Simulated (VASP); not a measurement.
# ZnSb (Pbca) in VASP: single point with PBEsol

Aim: the single point of ZnSb with PBEsol.

Everything below comes from runs of VASP 6.6.1. Logs are shortened: lines on timing, memory, paths and dates and some standing lists are left out, and cuts for length are marked.

## 1. The cell of the first run

Symmetry: Pbca, No. 61, orthorhombic system. The conventional cell has a = 6.221 Å, b = 7.729 Å, c = 8.139 Å, α = 90.00°, β = 90.00°, γ = 90.00°. Zn (site symmetry 1) has 1 Zn at 2.65 Å and 4 Sb at 2.66 to 2.86 Å within 3.5 Å. Within 3.5 Å of Sb (site symmetry 1) lie 4 Zn at 2.66 to 2.86 Å and 1 Sb at 2.81 Å.

## 2. Single point, PBEsol

Input file INCAR:

```
SYSTEM = ZnSb
PREC     = Accurate       ! precision mode
ENCUT    = 500            ! plane-wave cutoff, eV
EDIFF    = 1E-6           ! SCF threshold, eV
ISMEAR   = 0              ! smearing method
SIGMA    = 0.02           ! smearing width, eV
LREAL    = .False.        ! projectors in reciprocal space
LASPH    = .True.         ! aspherical terms in the spheres
NELM     = 120            ! most SCF steps
ALGO     = Normal         ! electronic algorithm
ISIF     = 2              ! what is computed and relaxed
LWAVE    = .False.        ! write WAVECAR
LCHARG   = .False.        ! write CHGCAR
GGA      = PS             ! functional
NBANDS   = 82             ! bands
GGA_COMPAT= .False.      
KPAR     = 4
```

Input file KPOINTS:

```
regular mesh
0
Gamma
  6 6 6
  0 0 0
```

Input file POSCAR:

```
ZnSb
1.0
    6.2213680171      0.0000000000      0.0000000000
    0.0000000000      7.7293588480      0.0000000000
    0.0000000000      0.0000000000      8.1386435649
Zn Sb
8 8
Direct
    0.4631963136      0.1041641637      0.8734140469
    0.0368036864      0.8958358363      0.3734140469
    0.9631963136      0.3958358363      0.1265859531
    0.5368036864      0.6041641637      0.6265859531
    0.5368036864      0.8958358363      0.1265859531
    0.9631963136      0.1041641637      0.6265859531
    0.0368036864      0.6041641637      0.8734140469
    0.4631963136      0.3958358363      0.3734140469
    0.1414031980      0.0831394206      0.1087680192
    0.3585968020      0.9168605794      0.6087680192
    0.6414031980      0.4168605794      0.8912319808
    0.8585968020      0.5831394206      0.3912319808
    0.8585968020      0.9168605794      0.8912319808
    0.6414031980      0.0831394206      0.3912319808
    0.3585968020      0.5831394206      0.1087680192
    0.1414031980      0.4168605794      0.6087680192
```

Potentials or basis: VASP PAW PBE potentials, release 64 (Zn, Sb).

Run with:

```
cat potpaw_PBE.64/Zn/POTCAR potpaw_PBE.64/Sb/POTCAR > POTCAR
mpirun -np 4 vasp_std > vasp.out
```

OUTCAR:

```text
SYSTEM = ZnSb
   PREC = Accurate
   ENCUT = 500
   EDIFF = 1E-6
   ISMEAR = 0
   LREAL = .False.
   LASPH = .True.
   NELM = 120
   ISIF = 2
   GGA = PS

 ion  position               nearest neighbor table
   1  0.463  0.104  0.873-   5 2.65  11 2.66  10 2.68   9 2.78  13 2.86
   2  0.037  0.896  0.373-   6 2.65  12 2.66   9 2.68  10 2.78  14 2.86
   3  0.963  0.396  0.127-   7 2.65   9 2.66  12 2.68  11 2.78  15 2.86
   4  0.537  0.604  0.627-   8 2.65  10 2.66  11 2.68  12 2.78  16 2.86
   5  0.537  0.896  0.127-   1 2.65  15 2.66  14 2.68  13 2.78   9 2.86
   6  0.963  0.104  0.627-   2 2.65  16 2.66  13 2.68  14 2.78  10 2.86
[... 8 lines left out ...]
  15  0.359  0.583  0.109-   5 2.66   8 2.68   7 2.78  11 2.81   3 2.86
  16  0.141  0.417  0.609-   6 2.66   7 2.68   8 2.78  12 2.81   4 2.86

  LATTYP: Found a simple orthorhombic cell.
 ALAT       =     6.2213680171
 B/A-ratio  =     1.2423889451
 C/A-ratio  =     1.3081758775

  Lattice vectors:

 A1 = (   6.2213680171,   0.0000000000,   0.0000000000)
 A2 = (   0.0000000000,   7.7293588480,   0.0000000000)
 A3 = (   0.0000000000,   0.0000000000,   8.1386435649)

Analysis of symmetry for initial positions (statically):
=====================================================================
 Subroutine PRICEL returns:
 Original cell was already a primitive cell.

 Routine SETGRP: Setting up the symmetry group for a
 simple orthorhombic supercell.

 Subroutine GETGRP returns: Found  8 space group operations
 (whereof  2 operations were pure point group operations)
 out of a pool of  8 trial point group operations.

The static configuration has the point symmetry S_2 .
 The point group associated with its full space group is D_2h.

Analysis of symmetry for dynamics (positions and initial velocities):
=====================================================================
 Subroutine PRICEL returns:
 Original cell was already a primitive cell.

 Routine SETGRP: Setting up the symmetry group for a
 simple orthorhombic supercell.

 Subroutine GETGRP returns: Found  8 space group operations
 (whereof  2 operations were pure point group operations)
 out of a pool of  8 trial point group operations.

The dynamic configuration has the point symmetry S_2 .
 The point group associated with its full space group is D_2h.

 Subroutine INISYM returns: Found  8 space group operations
 (whereof  2 operations are pure point group operations),
 and found     1 'primitive' translations

----------------------------------------------------------------------------------------

                                     Primitive cell

  volume of cell :     391.3645

  direct lattice vectors                    reciprocal lattice vectors
     6.221368017  0.000000000  0.000000000     0.160736352  0.000000000  0.000000000
     0.000000000  7.729358848  0.000000000     0.000000000  0.129376837  0.000000000
     0.000000000  0.000000000  8.138643565     0.000000000  0.000000000  0.122870598

  length of vectors
     6.221368017  7.729358848  8.138643565     0.160736352  0.129376837  0.122870598

  position of ions in fractional coordinates (direct lattice)
     0.463196314  0.104164164  0.873414047
     0.036803686  0.895835836  0.373414047
     0.963196314  0.395835836  0.126585953
     0.536803686  0.604164164  0.626585953
     0.536803686  0.895835836  0.126585953
     0.963196314  0.104164164  0.626585953
[... 8 lines left out ...]
     0.358596802  0.583139421  0.108768019
     0.141403198  0.416860579  0.608768019

  ion indices of the primitive-cell ions
   primitive index   ion index
                 1           1
                 2           2
                 3           3
                 4           4
                 5           5
                 6           6
[... 8 lines left out ...]
                15          15
                16          16

----------------------------------------------------------------------------------------

 KPOINTS: regular mesh

Automatic generation of k-mesh.
 Grid dimensions read from file:
 generate k-points for:    6    6    6

 Generating k-lattice:

  Cartesian coordinates                     Fractional coordinates (reciprocal lattice)
     0.026789392  0.000000000  0.000000000     0.166666667  0.000000000  0.000000000
     0.000000000  0.021562806  0.000000000     0.000000000  0.166666667  0.000000000
     0.000000000  0.000000000  0.020478433     0.000000000  0.000000000  0.166666667

  Length of vectors
     0.026789392  0.021562806  0.020478433

  Shift w.r.t. Gamma in fractional coordinates (k-lattice)
     0.000000000  0.000000000  0.000000000

 Subroutine IBZKPT returns following result:
 ===========================================

 Found     64 irreducible k-points:

 Following reciprocal coordinates:
            Coordinates               Weight
  0.000000  0.000000  0.000000      1.000000
  0.166667  0.000000  0.000000      2.000000
  0.333333  0.000000  0.000000      2.000000
  0.500000  0.000000  0.000000      1.000000
  0.000000  0.166667  0.000000      2.000000
  0.166667  0.166667  0.000000      4.000000
[... 16 lines left out ...]
  0.333333  0.166667  0.166667      8.000000
  0.500000  0.166667  0.166667      4.000000
 [... further k-points ...]
   k-points           NKPTS =     64   k-points in BZ     NKDIM =     64   number of bands    NBANDS=     82
   number of dos      NEDOS =    301   number of ions     NIONS =     16
   total plane-waves  NPLWV = 161280
   dimension x,y,z NGX =    48 NGY =   56 NGZ =   60
   dimension x,y,z NGXF=    96 NGYF=  112 NGZF=  120
   ions per type =               8   8
   NGX,Y,Z   is equivalent  to a cutoff of  12.83, 12.04, 12.26 a.u.
   NGXF,Y,Z  is equivalent  to a cutoff of  25.65, 24.09, 24.51 a.u.
 SYSTEM =  ZnSb
   PREC   = accura    normal or accurate (medium, high low for compatibility)
   ISTART =      0    job   : 0-new  1-cont  2-samecut
   ICHARG =      2    charge: 1-file 2-atom 10-const
   ISPIN  =      1    spin polarized calculation?
   LNONCOLLINEAR =      F non collinear calculations
   LSORBIT =      F    spin-orbit coupling
   LASPH  =      T    aspherical Exc in radial PAW
   ENCUT  =  500.0 eV  36.75 Ry    6.06 a.u.  11.34 14.09 14.84*2*pi/ulx,y,z
   NELM   =    120;   NELMIN=  2; NELMDL= -5     # of ELM steps
   EDIFF  = 0.1E-05   stopping-criterion for ELM
   LREAL  =      F    real-space projection
   EDIFFG = 0.1E-04   stopping-criterion for IOM
   NSW    =      0    number of steps for IOM
   IBRION =     -1    ionic relax: 0-MD 1-quasi-New 2-CG
   NFREE  =      0    steps in history (QN), initial steepest desc. (CG)
   ISIF   =      2    stress and relaxation
   ISYM   =      2    0-nonsym 1-usesym 2-fastsym
   POTIM  = 0.5000    time-step for ionic-motion
   TEBEG  =    0.0;   TEEND  =   0.0 temperature during run
   PSTRESS=    0.0 pullay stress
   NELECT =     136.0000    total number of electrons
   NUPDOWN=      -1.0000    fix difference up-down
   EMIN   =  10.00;   EMAX   =-10.00  energy-range for DOS
   EFERMI =   0.00;   METHOD = LEGACY
   ISMEAR =     0;   SIGMA  =   0.02  broadening in eV -4-tet -1-fermi 0-gaus
   EFERMI_NEDOS =   21; number of points for ismear=-14 and -15
   IALGO  =     38    algorithm
   IMIX   =      4    mixing-type and parameters
     AMIX     =   0.40;   BMIX     =  1.00
     AMIX_MAG =   1.60;   BMIX_MAG =  1.00
  volume/ion in A,a.u.               =      24.46       165.07
  Fermi-wavevector in a.u.,A,eV,Ry     =   1.150961  2.175001 18.023796  1.324712
  Thomas-Fermi vector in A             =   2.287622
   LORBIT       =      0    0 simple, 1 ext, 2 COOP (PROOUT), +10 PAW based schemes
   GGA     = PS    functional components
   LHFCALC =     F    Hartree Fock is set to
   AEXX    =    0.0000 exact exchange contribution
   IVDW    =     0    specifies the selected vdW correction
   LEPSILON=     F    determine dielectric tensor
   LRPA    =     F    only Hartree local field effects (RPA)
 non-spin polarized calculation
 Gauss-broadening in eV      SIGMA  =   0.02
  energy-cutoff  :      500.00
  volume of cell :      391.36
 maximum number of plane-waves:      9976
 NGX is ok and might be reduce to    48
   NGX = 23   NGY = 29   NGZ = 29

 number of electron     136.0000136 magnetization

 Free energy of the ion-electron system (eV)
  ---------------------------------------------------
  ext. energy  EPLUGINS =         0.00000000
  ---------------------------------------------------
  free energy    TOTEN  =       -49.08278110 eV

  energy without entropy =      -49.08278110  energy(sigma->0) =      -49.08278110

 E-fermi :   4.8829     XC(G=0):  -9.9349

 val. band max:        4.7884238881   @ k =   0.3333   0.0000   0.0000
 cond. band min:       4.9842767423   @ k =   0.0000   0.0000   0.3333
 fundamental gap:      0.1958528542
 Fermi energy:         4.8828515270

 k-point     1 :       0.0000    0.0000    0.0000
  band No.  band energies     occupation
      1      -6.8734      2.00000
      2      -5.8308      2.00000
      3      -5.7045      2.00000
      4      -5.2332      2.00000
      5      -4.6856      2.00000
      6      -4.1781      2.00000
[... 72 lines left out ...]
     79       7.6435      0.00000
     80       7.8569      0.00000

 k-point     2 :       0.1667    0.0000    0.0000
  band No.  band energies     occupation
      1      -6.7851      2.00000
      2      -5.7848      2.00000
      3      -5.6755      2.00000
      4      -5.3499      2.00000
      5      -4.6598      2.00000
      6      -4.1736      2.00000
[... 72 lines left out ...]
     79       7.9588      0.00000
     80       8.0440      0.00000
[... 1741 lines left out ...]
     79       7.8256      0.00000
     80       8.0022      0.00000

 k-point    24 :       0.5000    0.1667    0.1667
  band No.  band energies     occupation
      1      -6.0667      2.00000
      2      -6.0667      2.00000
      3      -5.6534      2.00000
      4      -5.6534      2.00000
      5      -4.4455      2.00000
      6      -4.4455      2.00000
[... 72 lines left out ...]
     79       7.8794      0.00000
     80       7.8794      0.00000

 [... further k-points ...]

 [bands above 80 left out]

------------------------ aborting loop because EDIFF is reached ----------------------------------------

  FORCE on cell =-STRESS in cart. coord.  units (eV):
  Direction    XX          YY          ZZ          XY          YZ          ZX
  --------------------------------------------------------------------------------------
  -------------------------------------------------------------------------------------
  Total       -3.1493927     -2.9560994     -2.8325696     -0.0000000      0.0000000      0.0000000
  in kB      -12.8930601    -12.1017512    -11.5960418     -0.0000000      0.0000000      0.0000000
  external PRESSURE =     -12.1969510 kB  Pullay stress =       0.0000000 kB

 VOLUME and BASIS-vectors are now :
 -----------------------------------------------------------------------------
  energy-cutoff  :      500.00
  volume of cell :      391.36
      direct lattice vectors                 reciprocal lattice vectors
     6.221368017  0.000000000  0.000000000     0.160736352  0.000000000  0.000000000
     0.000000000  7.729358848  0.000000000     0.000000000  0.129376837  0.000000000
     0.000000000  0.000000000  8.138643565     0.000000000  0.000000000  0.122870598

 POSITION                                       TOTAL-FORCE (eV/Angst)
 -----------------------------------------------------------------------------------
      2.88171      0.80512      7.10841        -0.016484      0.002717     -0.012661
      0.22897      6.92424      3.03908         0.016484     -0.002717     -0.012661
      5.99240      3.05956      1.03024        -0.016484     -0.002717      0.012661
      3.33965      4.66980      5.09956         0.016484      0.002717      0.012661
      3.33965      6.92424      1.03024         0.016484     -0.002717      0.012661
      5.99240      0.80512      5.09956        -0.016484      0.002717      0.012661
[... 8 lines left out ...]
      2.23096      4.50729      0.88522        -0.073388      0.059543      0.101583
      0.87972      3.22207      4.95455         0.073388     -0.059543      0.101583
 -----------------------------------------------------------------------------------
    total drift:                               -0.000000      0.000000     -0.000000

  FREE ENERGIE OF THE ION-ELECTRON SYSTEM (eV)
  ---------------------------------------------------
  free  energy   TOTEN  =       -49.0827810963 eV

  energy  without entropy=      -49.0827810963  energy(sigma->0) =      -49.08278110
```

Run time: 6 min. Hardware: 4 MPI ranks of Intel Xeon 6975P-C (Granite Rapids), shared host; peak memory 1.3 GiB.

What came out:

* Free energy: -49.0828 eV
* Pressure: -1.2 GPa
* Largest force: 0.139 eV/Å
* Band gap on the k mesh: 0.20 eV (least direct gap 0.41 eV)

Forces in eV/Å, atoms in the order of the input:
```
Zn  -0.016  0.003 -0.013
Zn   0.016 -0.003 -0.013
Zn  -0.016 -0.003  0.013
Zn   0.016  0.003  0.013
Zn   0.016 -0.003  0.013
Zn  -0.016  0.003  0.013
Zn   0.016  0.003 -0.013
Zn  -0.016 -0.003 -0.013
Sb   0.073  0.060  0.102
Sb  -0.073 -0.060  0.102
Sb   0.073 -0.060 -0.102
Sb  -0.073  0.060 -0.102
Sb  -0.073 -0.060 -0.102
Sb   0.073  0.060 -0.102
Sb  -0.073  0.060  0.102
Sb   0.073 -0.060  0.102
```

Stress tensor (GPa, compression positive):
```
-1.29  0.00  0.00
 0.00 -1.21  0.00
 0.00  0.00 -1.16
```

Caveat: the PAW data sets were made with another functional, which shifts forces and pressure a little; spin-orbit coupling is left out, which moves the levels of the heavy elements. A k mesh can miss the band edges.
